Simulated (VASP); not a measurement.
# BaFeO3 (Pm-3m) in VASP: further runs, part 2 of 2

VASP 6.6.1. Earlier steps stand in the parts before.

## (3) Single point, PBEsol, collinear spin, ferromagnetic start (12.08 Å³/atom)

This run uses another cell than the first one, of 12.08 Å³/atom.

File INCAR:

```
SYSTEM = BaFeO3
ALGO = Normal
EDIFF = 1E-6
ENCUT = 520
GGA = PS
ISIF = 2
ISMEAR = 0
ISPIN = 2
LASPH = .True.
LCHARG = .False.
LMAXMIX = 4
LORBIT = 11
LREAL = .False.
LWAVE = .False.
MAGMOM = 0 2.92 0.18 0.18 0.18
NBANDS = 30
NELM = 150
PREC = Accurate
SIGMA = 0.1
```

File KPOINTS:

```
k-points
0
Gamma
  10 10 10
  0 0 0
```

File POSCAR:

```
BaFeO3
1.0
    3.9231230028      0.0000000000      0.0000000000
    0.0000000000      3.9231230028      0.0000000000
    0.0000000000      0.0000000000      3.9231230028
Ba Fe O
1 1 3
Direct
    0.0000000000      0.0000000000      0.0000000000
    0.5000000000      0.5000000000      0.5000000000
    0.5000000000      0.5000000000      0.0000000000
    0.0000000000      0.5000000000      0.5000000000
    0.5000000000      0.0000000000      0.5000000000
```

Potentials or basis: VASP PAW PBE potentials, release 64 (Ba_sv, Fe, O).

Launch:

```console
cat potpaw_PBE.64/Ba_sv/POTCAR potpaw_PBE.64/Fe/POTCAR potpaw_PBE.64/O/POTCAR > POTCAR
mpirun -np 1 vasp_std > vasp.out
```

OUTCAR:

```text
SYSTEM = BaFeO3
   EDIFF = 1E-6
   ENCUT = 520
   GGA = PS
   ISIF = 2
   ISMEAR = 0
   ISPIN = 2
   LASPH = .True.
   LORBIT = 11
   LREAL = .False.
   NELM = 150
   PREC = Accurate

 ion  position               nearest neighbor table
   1  0.000  0.000  0.000-   3 2.77   4 2.77   5 2.77   4 2.77   5 2.77   3 2.77   4 2.77   4 2.77
                             3 2.77   5 2.77   5 2.77   3 2.77   2 3.40   2 3.40   2 3.40   2 3.40
   2  0.500  0.500  0.500-   3 1.96   4 1.96   5 1.96   3 1.96   5 1.96   4 1.96   1 3.40   1 3.40
                             1 3.40   1 3.40   1 3.40   1 3.40   1 3.40   1 3.40
   3  0.500  0.500  0.000-   2 1.96   2 1.96   1 2.77   1 2.77   1 2.77   1 2.77
   4  0.000  0.500  0.500-   2 1.96   2 1.96   1 2.77   1 2.77   1 2.77   1 2.77
   5  0.500  0.000  0.500-   2 1.96   2 1.96   1 2.77   1 2.77   1 2.77   1 2.77

  LATTYP: Found a simple cubic cell.
 ALAT       =     3.9231230028

  Lattice vectors:

 A1 = (   3.9231230028,   0.0000000000,   0.0000000000)
 A2 = (   0.0000000000,   3.9231230028,   0.0000000000)
 A3 = (   0.0000000000,   0.0000000000,   3.9231230028)

Analysis of symmetry for initial positions (statically):
=====================================================================
 Subroutine PRICEL returns:
 Original cell was already a primitive cell.

 Routine SETGRP: Setting up the symmetry group for a
 simple cubic supercell.

 Subroutine GETGRP returns: Found 48 space group operations
 (whereof 48 operations were pure point group operations)
 out of a pool of 48 trial point group operations.

The static configuration has the point symmetry O_h .

Analysis of symmetry for dynamics (positions and initial velocities):
=====================================================================
 Subroutine PRICEL returns:
 Original cell was already a primitive cell.

 Routine SETGRP: Setting up the symmetry group for a
 simple cubic supercell.

 Subroutine GETGRP returns: Found 48 space group operations
 (whereof 48 operations were pure point group operations)
 out of a pool of 48 trial point group operations.

The dynamic configuration has the point symmetry O_h .

Analysis of structural, dynamic, and magnetic symmetry:
=====================================================================
 Subroutine PRICEL returns:
 Original cell was already a primitive cell.

 Routine SETGRP: Setting up the symmetry group for a
 simple cubic supercell.

 Subroutine GETGRP returns: Found 48 space group operations
 (whereof 48 operations were pure point group operations)
 out of a pool of 48 trial point group operations.

The overall configuration has the point symmetry O_h .

 Subroutine INISYM returns: Found 48 space group operations
 (whereof 48 operations are pure point group operations),
 and found     1 'primitive' translations

----------------------------------------------------------------------------------------

                                     Primitive cell

  volume of cell :      60.3804

  direct lattice vectors                    reciprocal lattice vectors
     3.923123003  0.000000000  0.000000000     0.254898967  0.000000000  0.000000000
     0.000000000  3.923123003  0.000000000     0.000000000  0.254898967  0.000000000
     0.000000000  0.000000000  3.923123003     0.000000000  0.000000000  0.254898967

  length of vectors
     3.923123003  3.923123003  3.923123003     0.254898967  0.254898967  0.254898967

[... 84 lines left out ...]
   ENCUT  =  520.0 eV  38.22 Ry    6.18 a.u.   7.29  7.29  7.29*2*pi/ulx,y,z
   NELM   =    150;   NELMIN=  2; NELMDL= -5     # of ELM steps
   EDIFF  = 0.1E-05   stopping-criterion for ELM
   LREAL  =      F    real-space projection
[... 7 lines left out ...]
   TEBEG  =    0.0;   TEEND  =   0.0 temperature during run
   PSTRESS=    0.0 pullay stress
   NELECT =      36.0000    total number of electrons
   NUPDOWN=      -1.0000    fix difference up-down
   EMIN   =  10.00;   EMAX   =-10.00  energy-range for DOS
   EFERMI =   0.00;   METHOD = LEGACY
   ISMEAR =     0;   SIGMA  =   0.10  broadening in eV -4-tet -1-fermi 0-gaus
   EFERMI_NEDOS =   21; number of points for ismear=-14 and -15
   IALGO  =     38    algorithm
   IMIX   =      4    mixing-type and parameters
     AMIX     =   0.40;   BMIX     =  1.00
     AMIX_MAG =   1.60;   BMIX_MAG =  1.00
  volume/ion in A,a.u.               =      12.08        81.49
  Fermi-wavevector in a.u.,A,eV,Ry     =   1.377877  2.603810 25.831268  1.898545
  Thomas-Fermi vector in A             =   2.502990
   LORBIT       =     11    0 simple, 1 ext, 2 COOP (PROOUT), +10 PAW based schemes
   GGA     = PS    functional components
   LHFCALC =     F    Hartree Fock is set to
   AEXX    =    0.0000 exact exchange contribution
   IVDW    =     0    specifies the selected vdW correction
   LEPSILON=     F    determine dielectric tensor
   LRPA    =     F    only Hartree local field effects (RPA)
 spin polarized calculation
 Gauss-broadening in eV      SIGMA  =   0.10
  energy-cutoff  :      520.00
  volume of cell :       60.38
 maximum number of plane-waves:      1647
 NGX is ok and might be reduce to    30
   NGX = 15   NGY = 15   NGZ = 15

 number of electron      36.0000000 magnetization       3.4968350

 Free energy of the ion-electron system (eV)
  ---------------------------------------------------
  ext. energy  EPLUGINS =         0.00000000
  ---------------------------------------------------
  free energy    TOTEN  =       -36.48497707 eV

  energy without entropy =      -36.48201268  energy(sigma->0) =      -36.48349487

 E-fermi :   3.3311     XC(G=0): -11.7255

 val. band max:        3.2685174748   @ k =   0.1000   0.1000   0.1000
 cond. band min:       3.3849727816   @ k =   0.5000   0.2000   0.2000
 fundamental gap:      0.1164553068
 Fermi energy:         3.3310592885

 spin component 1

 k-point     1 :       0.0000    0.0000    0.0000
  band No.  band energies     occupation
      1     -21.7096      1.00000
      2     -14.6795      1.00000
      3     -13.6344      1.00000
      4     -13.6344      1.00000
      5      -6.9317      1.00000
      6      -6.9317      1.00000
[... 781 lines left out ...]
     29      18.4358      0.00000
     30      18.7517      0.00000

 [... further k-points ...]

 spin component 2

 k-point     1 :       0.0000    0.0000    0.0000
  band No.  band energies     occupation
      1     -21.6850      1.00000
      2     -14.3950      1.00000
      3     -13.2990      1.00000
      4     -13.2990      1.00000
      5      -6.8923      1.00000
      6      -6.8923      1.00000
[... 781 lines left out ...]
     29      18.7957      0.00000
     30      19.1693      0.00000

 [... further k-points ...]

------------------------ aborting loop because EDIFF is reached ----------------------------------------

  FORCE on cell =-STRESS in cart. coord.  units (eV):
  Direction    XX          YY          ZZ          XY          YZ          ZX
  --------------------------------------------------------------------------------------
  -------------------------------------------------------------------------------------
  Total       -0.8907022     -0.8907022     -0.8907022      0.0000000     -0.0000000      0.0000000
  in kB      -23.6345508    -23.6345508    -23.6345508      0.0000000     -0.0000000      0.0000000
  external PRESSURE =     -23.6345508 kB  Pullay stress =       0.0000000 kB

 VOLUME and BASIS-vectors are now :
 -----------------------------------------------------------------------------
  energy-cutoff  :      520.00
  volume of cell :       60.38
      direct lattice vectors                 reciprocal lattice vectors
     3.923123003  0.000000000  0.000000000     0.254898967  0.000000000  0.000000000
     0.000000000  3.923123003  0.000000000     0.000000000  0.254898967  0.000000000
     0.000000000  0.000000000  3.923123003     0.000000000  0.000000000  0.254898967

 POSITION                                       TOTAL-FORCE (eV/Angst)
 -----------------------------------------------------------------------------------
      0.00000      0.00000      0.00000         0.000000      0.000000      0.000000
      1.96156      1.96156      1.96156         0.000000      0.000000      0.000000
      1.96156      1.96156      0.00000         0.000000      0.000000      0.000000
      0.00000      1.96156      1.96156         0.000000      0.000000      0.000000
      1.96156      0.00000      1.96156         0.000000      0.000000      0.000000
 -----------------------------------------------------------------------------------
    total drift:                                0.000000      0.000000     -0.000000

  FREE ENERGIE OF THE ION-ELECTRON SYSTEM (eV)
  ---------------------------------------------------
  free  energy   TOTEN  =       -36.4849770712 eV

  energy  without entropy=      -36.4820126763  energy(sigma->0) =      -36.48349487

 total charge

# of ion       s       p       d       tot
------------------------------------------
    1        2.006   5.638   0.363   8.007
    2        0.399   0.613   5.992   7.004
    3        1.564   3.384   0.000   4.948
    4        1.564   3.384   0.000   4.948
    5        1.564   3.384   0.000   4.948
--------------------------------------------------
tot          7.097  16.404   6.356  29.856

 magnetization (x)

# of ion       s       p       d       tot
------------------------------------------
    1        0.002   0.012   0.008   0.022
    2        0.017   0.012   2.804   2.833
    3        0.010   0.147   0.000   0.156
    4        0.010   0.147   0.000   0.156
    5        0.010   0.147   0.000   0.156
--------------------------------------------------
tot          0.048   0.464   2.812   3.324
```

It took 5.2 min on 1 thread of Intel Xeon 8259CL, shared host; peak memory 0.3 GiB.

Results:

```
Free energy                                           : -36.4850 eV
Pressure                                              : -2.4 GPa
Net moment                                            : 3.50 μB per cell
Site moments                                          : Ba +0.02; Fe +2.83; O +0.16 μB
Valence electrons inside the program's atomic spheres : Ba 8.01; Fe 7.00; O 4.95
```

Levels at points of the mesh, in eV from the Fermi level:
Spin up:
```csv
k point,band 16,band 17,band 18,band 19,band 20,band 21,band 22,band 23,band 24,band 25
"(0.00, 0.00, 0.00)",-1.90,-1.90,-1.90,-0.86,-0.86,-0.86,4.62,4.62,6.76,7.88
"(0.50, 0.00, 0.00)",-2.24,-1.67,-1.67,-0.78,-0.78,0.26,6.74,7.43,8.14,9.62
"(0.50, 0.50, 0.00)",-1.46,-1.24,-1.24,-1.16,-0.88,2.38,7.70,7.94,9.69,9.69
"(0.50, 0.50, 0.50)",-0.79,-0.58,-0.58,-0.58,2.39,2.39,6.41,6.41,6.41,10.37
```
Spin down:
| k point | band 14 | band 15 | band 16 | band 17 | band 18 | band 19 |
| --- | --- | --- | --- | --- | --- | --- |
| (0.00, 0.00, 0.00) | -0.55 | -0.55 | -0.55 | -0.55 | -0.55 | -0.55 |
| (0.50, 0.00, 0.00) | -2.44 | -1.40 | -1.40 | -0.49 | 0.47 | 1.05 |
| (0.50, 0.50, 0.00) | -1.21 | -1.21 | -0.45 | 0.94 | 0.94 | 1.08 |
| (0.50, 0.50, 0.50) | -0.36 | -0.36 | -0.36 | 1.47 | 1.47 | 1.47 |

Caveat: the PAW data sets were made with another functional, which shifts forces and pressure a little; spin-orbit coupling is left out, which moves the levels of the heavy elements; a cell with one magnetic atom can't hold antiferromagnetic order, which such compounds often take; semilocal functionals often make such compounds metallic where correlation or magnetic order opens a gap, which also shifts bond lengths. With open d or f shells a metallic result of PBEsol can be an artefact of self-interaction; +U or a hybrid may open a gap.
